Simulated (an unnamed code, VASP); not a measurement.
# Al34Ga20O81 (amorphous 37Ga2O3-63Al2O3 (mol %)): VASP beside the unnamed code

Aim: how closely do two programs agree when they are given the same cell, functional and k mesh? The cell is taken from a series of runs on this material, whose earlier steps may have relaxed, scaled, displaced or heated it; both programs get it as it stands.

Main program and level: unnamed code; plane waves, with VASP 6.6.1 beside it; PBE.

## Step 1: The starting structure

The cell holds 135 atoms: 20 Ga, 34 Al and 81 O. Its edges and angles: a = 11.176 Å, b = 11.176 Å, c = 11.176 Å, α = 90.0°, β = 90.0°, γ = 90.0°. As first built, before any earlier steps moved the atoms or strained the cell (in the runner's words): 135 atoms (20 Fe, 34 Al, 81 O) placed at random at 3.55 g/cm^3, melted at 5000 K for 10 ps at fixed volume with the Morse and Coulomb pair potential with partial charges (Pedone, Malavasi, Menziani, Cormack and Segre, J. Phys. Chem. B 110, 11780 (2006)). Quenched from 5000 K to 300 K at 50 K/ps and fixed volume, held 10 ps at zero pressure, then minimised at fixed cell. Then Fe was replaced by Ga and the cell scaled by 1.006 (the potential has no terms for the new elements, so the cell is a start for a DFT relaxation).

## Step 2: unnamed code: single point, PBE

The unnamed code runs on its default PAW (the set named soft_2) files.

A single point takes one fixed geometry, so differences don't come from the geometry; what else differs is listed under the comparison.

File input.yaml:

```yaml
crystal:
  lattice:
    - [11.17634, 0.0, 0.0]
    - [0.0, 11.17634, 0.0]
    - [0.0, 0.0, 11.17634]
  atoms:
    - { symbol: Ga, position: [0.07815, 0.08735, 0.88744] }
    - { symbol: Ga, position: [0.54254, 0.04819, 0.02406] }
    - { symbol: Ga, position: [0.31007, 0.80093, 0.18078] }
    - { symbol: Ga, position: [0.86633, 0.21134, 0.82479] }
    - { symbol: Ga, position: [0.63993, 0.60438, 0.50971] }
    - { symbol: Ga, position: [0.61983, 0.18083, 0.64817] }
    - { symbol: Ga, position: [0.87585, 0.94698, 0.70674] }
    - { symbol: Ga, position: [0.67498, 0.92423, 0.46407] }
    - { symbol: Ga, position: [0.74465, 0.73761, 0.7007] }
    - { symbol: Ga, position: [0.53288, 0.25586, 0.90053] }
    - { symbol: Ga, position: [0.83438, 0.73468, 0.9949] }
    - { symbol: Ga, position: [0.46174, 0.68374, 0.7524] }
    - { symbol: Ga, position: [0.31463, 0.39369, 0.77444] }
    - { symbol: Ga, position: [0.52777, 0.7631, 0.0408] }
    - { symbol: Ga, position: [0.84849, 0.14518, 0.55431] }
    - { symbol: Ga, position: [0.61461, 0.45995, 0.73997] }
    - { symbol: Ga, position: [0.3998, 0.48683, 0.52751] }
    - { symbol: Ga, position: [0.98118, 0.54805, 0.14558] }
    - { symbol: Ga, position: [0.00095, 0.80259, 0.50903] }
    - { symbol: Ga, position: [0.09308, 0.40456, 0.90114] }
    - { symbol: Al, position: [0.84715, 0.39635, 0.5849] }
    - { symbol: Al, position: [0.99028, 0.65422, 0.7848] }
    - { symbol: Al, position: [0.42606, 0.02975, 0.30465] }
    - { symbol: Al, position: [0.76858, 0.71697, 0.28537] }
    - { symbol: Al, position: [0.27084, 0.23435, 0.03461] }
    - { symbol: Al, position: [0.0835, 0.83726, 0.99962] }
    - { symbol: Al, position: [0.44356, 0.51763, 0.98822] }
    - { symbol: Al, position: [0.68219, 0.96802, 0.21902] }
    - { symbol: Al, position: [0.96849, 0.86363, 0.24906] }
    - { symbol: Al, position: [0.49477, 0.55668, 0.26513] }
[... 99 atom lines left out ...]
    - { symbol: O, position: [0.56859, 0.08013, 0.85483] }
    - { symbol: O, position: [0.3204, 0.51025, 0.28693] }
    - { symbol: O, position: [0.29079, 0.74326, 0.79792] }
    - { symbol: O, position: [0.51328, 0.39824, 0.32708] }
    - { symbol: O, position: [0.72424, 0.30151, 0.33118] }
    - { symbol: O, position: [0.74507, 0.41464, 0.13808] }
kpoints:
  mp_grid: { grid: [1, 1, 1] }
hamiltonian:
  xc: pbe
scf:
  occupations: { method: fixed }
output:
  forces: true
  stress: true
  populations: intrinsic
  dos:
    method: { smearing: { sigma: 0.1 } }
    de: 0.1
    projected: { site_lists: { Al: [Al], Ga: [Ga], O: [O] } }
  eigenvalues: true
  write_density: true
  write_potential: true
  volumetric_format: npy
  elf: true
```

The run is started by

```console
$ dft run input.yaml --threads 4 --pin off --max-ram 15872MiB --backend cpu --events-out ev --progress --plain --runs-dir out
```

Numbers of over 12 decimals in the logs are rounded to 6 here.

The log of the run:

```text
Engine: dft, x86_64-unknown-linux-gnu
Pseudopotentials: kind: paw
Pseudopotential: Ga, paw, valence charge 13, recommended cutoff 420 eV (normal), Ga.paw
Pseudopotential: Al, paw, valence charge 3, recommended cutoff 420 eV (normal), Al.paw
Pseudopotential: O, paw, valence charge 6, recommended cutoff 420 eV (normal), O.paw
Functional definition: PBE
  parameter kappa = 0.804
  parameter beta = 0.066725
  exchange = pbe_x(kappa = kappa, mu = beta*pi^2/3)
  correlation = pbe_c(beta = beta)
Crystal: 135 atoms, lattice volume = 1396.043 Å³
Basis set: ecut = 420 eV, 27201 PW (Γ), exchange–correlation on 150×150×150 points (8 copies of the dense FFT grid, shifted against one another)
Bands: 559, of which v1, the nominal top of the filled ones, is band 424 counted from 1 (423 counted from 0)
Symmetry: 1 space group operations
Space group: P1 (ITA 1), of the structure as read, at distance tolerance 1.1e-4 Å
k-points: 1
Non-local potential: Ga, projectors of the file, l = 0: 2, l = 1: 2, l = 2: 3, l = 3: 1
Non-local potential: Al, projectors of the file, l = 0: 2, l = 1: 2, l = 2: 1
Non-local potential: O, projectors of the file, l = 0: 2, l = 1: 2, l = 2: 1
PAW form: soft (Blöchl's): semilocal exchange-correlation on the pseudo side does not see the compensation charge
PAW one-centre angular grid: Ga, 590 points (default); XC on 64 Gauss nodes
PAW one-centre angular grid: Al, 110 points (default); XC on 64 Gauss nodes
PAW one-centre angular grid: O, 110 points (default); XC on 64 Gauss nodes
Initial density: superposition of atomic densities (neutral atoms: chi_scale 0, normalization atom), corrected by the library's trained network
Initial wavefunctions: pseudopotential atomic-orbital guess
Functional: x = pbe(κ = 0.804, μ = 0.219515), c = pbe(β = 0.066725)
SCF iter   1: F=—  HF=-140017.831607 eV  |F-HF|=—  |Δ(HF+E_count)|=         —  Δρ=2.78e-3  dr2=1.53e-1  ethr=1.77e-3  ⟨swp⟩=5.0  Hψ=1993  notcnv=0  defer=133
preconditioner: auto → Resta (q_TF=auto, 2.511 Å⁻¹)  ε∞=3.9  [insulator: Δε(μ)=2.584 eV  Ē_g=16.954 eV  n_scr=364 (ndim 8)  ℏωp=28.9 eV  f_vac=0.045  ε∞_Penn≈3.9]
SCF iter   2: F=—  HF=-140017.812715 eV  |F-HF|=—  |Δ(HF+E_count)|=   1.89e-2  Δρ=1.47e-3  dr2=3.57e-2  ethr=1.80e-5  ⟨swp⟩=2.0  Hψ=1069  notcnv=0  defer=133
SCF iter   3: F=—  HF=-140017.814068 eV  |F-HF|=—  |Δ(HF+E_count)|=   1.35e-3  Δρ=6.27e-4  dr2=9.56e-3  ethr=4.21e-6  ⟨swp⟩=3.0  Hψ=675  notcnv=0  defer=133
SCF iter   4: F=—  HF=-140017.813590 eV  |F-HF|=—  |Δ(HF+E_count)|=   4.78e-4  Δρ=2.19e-4  dr2=7.06e-4  ethr=1.13e-6  ⟨swp⟩=2.0  Hψ=676  notcnv=0  defer=133
SCF iter   5: F=—  HF=-140017.813696 eV  |F-HF|=—  |Δ(HF+E_count)|=   1.06e-4  Δρ=1.46e-4  dr2=2.65e-4  ethr=8.33e-8  ⟨swp⟩=2.0  Hψ=841  notcnv=0  defer=133
SCF iter   6: F=—  HF=-140017.813751 eV  |F-HF|=—  |Δ(HF+E_count)|=   5.53e-5  Δρ=3.36e-5  dr2=1.83e-5  ethr=3.13e-8  ⟨swp⟩=2.0  Hψ=829  notcnv=0  defer=130
SCF iter   7: F=—  HF=-140017.811870 eV  |F-HF|=—  |Δ(HF+E_count)|=   1.88e-3  Δρ=2.28e-5  dr2=6.74e-6  ethr=2.16e-9  ⟨swp⟩=2.0  Hψ=983  notcnv=0  defer=130
SCF iter   8: F=—  HF=-140017.811872 eV  |F-HF|=—  |Δ(HF+E_count)|=   1.74e-6  Δρ=7.50e-6  dr2=8.77e-7  ethr=7.95e-10  ⟨swp⟩=2.0  Hψ=822  notcnv=0  defer=130
SCF iter   9: F=—  HF=-140017.811873 eV  |F-HF|=—  |Δ(HF+E_count)|=   5.52e-7  Δρ=4.19e-6  dr2=2.28e-7  ethr=1.03e-10  ⟨swp⟩=2.0  Hψ=814  notcnv=0  defer=130
SCF iter  10: F=-140017.811873 eV  HF=-140017.811873 eV  |F-HF|=9.31e-10  |Δ(HF+E_count)|=   1.89e-8  Δρ=1.86e-6  dr2=4.61e-8  ethr=1.18e-11  ⟨swp⟩=22.0  Hψ=4907  notcnv=0
SCF 1 converged in 10 iterations: F = -140017.811873 eV  dr2 = 4.61e-8
  greatest PAW one-centre occupation: 0.998 electrons in one spin orbital (limit 2), on the Ga atom at site 14 (counted from 0), in its partial waves of l = 2
SCF converged after 10 iterations
Free energy (F): -140017.811873 eV
Harris-Foulkes:  -140017.811873 eV  (|F-HF|=9.31e-10)
Internal energy: -140017.811873 eV  (E = F + TS)
E sigma→0 (E₀):  -140017.811873 eV
Fermi energy:    7.177778 eV
--- Per-component energies (eV) ---
  E_band       = -1139.582563
  E_kinetic    = 17628.193192
  E_local      = -85055.477024  (includes V_loc(G=0)·N_el)
  E_nonlocal   = 12887.704469
  E_hartree    = 37431.839480
  E_xc         = -8759.395644
  E_vxc        = -9848.035748  (∫ρ·V_xc dr)
  E_paw        = -68709.163370  (= ΣΔE_a)
  E_vpaw       = -11615.830237  (= ΣTr[D̂ρ^β])
  E_aug_tail   = 0.200881  (compensation charges beyond the density's cutoff)
  E_ewald      = -45441.713857
  E_smearing   = -0.000000  (= −TS)
  E_closure    = 0.000000  (closes the sum)
  Σ components = -140017.811873   (vs F -140017.811873, Δ=0.00e0)
--- Forces (eV/Å), atoms counted from 1 ---
  atom   1  Ga    -0.00052816     0.00360892     0.00869507
  atom   2  Ga    -0.00764278    -0.00098650    -0.00159408
  atom   3  Ga    -0.00901467    -0.01066734     0.01630680
[...]
atom 135  O     -0.00522121     0.00198053     0.00658722
  max |Σ_I F_I| component: 2.29e-4 eV/Å
--- Stress (GPa, compression-positive) ---
       10.442820      -0.844619      -1.543628
       -0.844619       7.253272      -1.401177
       -1.543626      -1.401180       6.743065
  P = ⅓ Tr σ = 8.1464 GPa (81.464 kbar)
--- Band table (eV) ---
  k-point 0: bands = [... 420 lower, 6.7970, 6.9348, 6.9837, 7.1778, 9.6408, 11.1832, 11.4603, 11.5954, ... 131 higher]
--- intrinsic populations: 135 sites ---
  site symbol       q [e]
     0     Ga     11.9627
     1     Ga     11.9655
     2     Ga     11.9415
     3     Ga     11.9541
     4     Ga     11.9846
     5     Ga     11.9613
     6     Ga     11.9973
     7     Ga     11.9595
     8     Ga     11.9662
     9     Ga     11.9698
    10     Ga     11.9624
    11     Ga     11.9801
    12     Ga     11.9962
    13     Ga     11.9553
    14     Ga     11.9862
    15     Ga     11.9619
    16     Ga     11.9822
    17     Ga     11.9542
    18     Ga     11.9649
    19     Ga     11.9632
    20     Al      1.6600
    21     Al      1.6511
    22     Al      1.6201
    23     Al      1.7008
[...]
127      O      6.8334
   128      O      6.7475
   129      O      6.8061
   130      O      6.8546
   131      O      6.8160
   132      O      6.8903
   133      O      6.9126
   134      O      6.9271
  spilling = -0.000000 (of n_electrons = 848.000000)
```

Wall time 31 s (4 threads of Intel Xeon Platinum 8259CL at 2.50GHz (Skylake/Cascade Lake), shared host); peak memory 2.3 GiB.

The column dr2 measures how far the density is from self-consistency, as an energy; F and HF (Harris–Foulkes) agree once it is small.

## Step 3: VASP: single point, PBE

The same cell, functional and mesh now go to VASP, with its own data sets.

Lines of VASP's logs that name or quote its potential files are left out.

File INCAR:

```
SYSTEM = Al34Ga20O81
PREC = Accurate
ENCUT = 600
EDIFF = 1E-06
NELM = 120
ISMEAR = 0
SIGMA = 0.01
LREAL = Auto
ALGO = Normal
GGA = PE
NBANDS = 518
LORBIT = 11
LWAVE = .FALSE.
LCHARG = .FALSE.
ISIF = 2
LASPH = .TRUE.
GGA_COMPAT = .FALSE.
EFERMI = MIDGAP
```

File POSCAR:

```
Al34Ga20O81
1.0
   11.1763400000      0.0000000000      0.0000000000
    0.0000000000     11.1763400000      0.0000000000
    0.0000000000      0.0000000000     11.1763400000
Ga Al O
20 34 81
Direct
    0.0781500000      0.0873500000      0.8874400000
    0.5425400000      0.0481900000      0.0240600000
    0.3100700000      0.8009300000      0.1807800000
    0.8663300000      0.2113400000      0.8247900000
    0.6399300000      0.6043800000      0.5097100000
    0.6198300000      0.1808300000      0.6481700000
    0.8758500000      0.9469800000      0.7067400000
    0.6749800000      0.9242300000      0.4640700000
    0.7446500000      0.7376100000      0.7007000000
    0.5328800000      0.2558600000      0.9005300000
    0.8343800000      0.7346800000      0.9949000000
    0.4617400000      0.6837400000      0.7524000000
    0.3146300000      0.3936900000      0.7744400000
    0.5277700000      0.7631000000      0.0408000000
    0.8484900000      0.1451800000      0.5543100000
    0.6146100000      0.4599500000      0.7399700000
    0.3998000000      0.4868300000      0.5275100000
    0.9811800000      0.5480500000      0.1455800000
    0.0009500000      0.8025900000      0.5090300000
    0.0930800000      0.4045600000      0.9011400000
    0.8471500000      0.3963500000      0.5849000000
    0.9902800000      0.6542200000      0.7848000000
    0.4260600000      0.0297500000      0.3046500000
    0.7685800000      0.7169700000      0.2853700000
    0.2708400000      0.2343500000      0.0346100000
    0.0835000000      0.8372600000      0.9996200000
    0.4435600000      0.5176300000      0.9882200000
    0.6821900000      0.9680200000      0.2190200000
    0.9684900000      0.8636300000      0.2490600000
    0.4947700000      0.5566800000      0.2651300000
[... 99 atom lines left out ...]
    0.5685900000      0.0801300000      0.8548300000
    0.3204000000      0.5102500000      0.2869300000
    0.2907900000      0.7432600000      0.7979200000
    0.5132800000      0.3982400000      0.3270800000
    0.7242400000      0.3015100000      0.3311800000
    0.7450700000      0.4146400000      0.1380800000
```

File KPOINTS:

```
Automatic mesh
0
Gamma
1 1 1
0 0 0
```

PAW data sets: Ga_d, Al and O (PBE family, release 64).

The run is started by

```console
$ export OMP_NUM_THREADS=3
$ mpirun -np 1 vasp_gam
```

The log of the run:

```text
[banner, memory and clock lines left out]
running    1 mpi-ranks, on    1 nodes
[...]
Offloading initialized ...    1 GPUs detected
[...]
LDA part: xc-table for (Slater+PW92), standard interpolation
 POSCAR, INCAR and KPOINTS ok, starting setup
[...]
entering main loop
       N       E                     dE             d eps       ncg     rms          rms(c)
DAV:   1     0.238940625976E+05    0.23894E+05   -0.34405E+05  1036   0.286E+03
DAV:   2     0.535404598533E+04   -0.18540E+05   -0.17491E+05  1044   0.897E+02
DAV:   3    -0.309925512109E+03   -0.56640E+04   -0.52531E+04  1436   0.368E+02
DAV:   4    -0.101322027606E+04   -0.70329E+03   -0.69285E+03  1456   0.137E+02
[...]
DAV:  18    -0.909889213457E+03   -0.18142E-05   -0.41406E-05  1656   0.322E-02    0.685E-03
DAV:  19    -0.909889214559E+03   -0.11013E-05   -0.19202E-05  1232   0.137E-02    0.498E-03
DAV:  20    -0.909889214764E+03   -0.20541E-06   -0.80758E-06   944   0.912E-03
   1 F= -.90988921E+03 E0= -.90988921E+03  d E =0.000000E+00
```

Parts of OUTCAR (step 3):

```text
  Total       90.7902163     63.1907150     58.5557705     -7.3599714    -12.3697748    -13.4398218
  in kB      104.1959450     72.5212091     67.2018869     -8.4467161    -14.1962475    -15.4242934
  external PRESSURE =      81.3063470 kB  Pullay stress =       0.0000000 kB

 POSITION                                       TOTAL-FORCE (eV/Angst)
 -----------------------------------------------------------------------------------
[...]
9.15644      1.86220      1.59073        -0.000881     -0.020962     -0.004480
      5.00097      4.45299      9.95410         0.026880      0.006892      0.000195
      0.33205      2.82795      9.30766         0.005653      0.019069     -0.019607
      2.13826      1.45650      8.41265         0.011123      0.003963     -0.039665
      9.61813      6.33989      0.31059        -0.019539     -0.050468     -0.017391
      6.76292      2.46472      0.45957         0.027392      0.017019      0.024070
      9.23032     10.89995      6.08395         0.014920     -0.031298     -0.016290
      1.22057      1.45650      6.05825        -0.009361      0.003182      0.006067
      0.23582     10.29754      4.35564        -0.004552      0.041632     -0.024052
      7.74230      0.66969      3.98414         0.013981      0.034062     -0.015049
      5.03382     10.06094     11.04144        -0.040596     -0.001992     -0.032076
      7.43741      5.61086     10.16030        -0.007775      0.008472      0.028070
      1.79917     10.49145     10.13146         0.027111     -0.020035      0.006675
[...]
-----------------------------------------------------------------------------------
    total drift:                                0.022060     -0.029458     -0.000564

  FREE ENERGIE OF THE ION-ELECTRON SYSTEM (eV)
  ---------------------------------------------------
  free  energy   TOTEN  =      -909.8892147641 eV

  energy  without entropy=     -909.8892147641  energy(sigma->0) =     -909.88921476

[... 3 further parts left out ...]
[key lines of the parts left out:]
E-fermi :   5.9554
```

The run ends at a pressure of 8.13 GPa, with forces up to 0.077 eV/Å.

## Step 4: Side by side

Known differences besides the potentials themselves: fixed occupations in the unnamed code, narrow Gaussian smearing in VASP; the cutoff is 420 eV in the unnamed code and 600 eV in VASP (PREC = Accurate, projectors in real space). Total energies have different zeros and are not compared.

Compared:

| quantity | unnamed code | VASP | difference |
| --- | --- | --- | --- |
| pressure (GPa) | 8.15 | 8.13 | +0.02 |
| gap on the k mesh (eV) | 2.463 | 2.442 | +0.021 |

The largest component of a force difference here is 65 meV/Å. A gap on the mesh is an upper bound, since the band edges may lie between its points.

## Step 5: Outcome

- r.m.s. force difference (single point, PBE): 18 meV/Å

The r.m.s. force difference is 18 meV/Å (single point, PBE), beyond the 12 meV/Å picked in this series as the mark of a large difference. What causes the difference of the single point, PBE pair stays open here. Such differences can come from data sets, numerical settings and the points named under the comparisons, not from the functional's error against experiment.

[Lines on the potential files, build, host, timing and source positions are cut from VASP's logs without a mark.]

[Logs are printed without paths, hosts, clocks, repeated set-up lines and the standing remarks that a program may print on its own settings, such as how far it seeks lower states.]

[Hosts, paths, dates, database ids (printed as entryN), source tags and the programs' standing remarks are cut or masked in the printed files.]

[VASP runs that did not converge can be left out without a line of their own.]
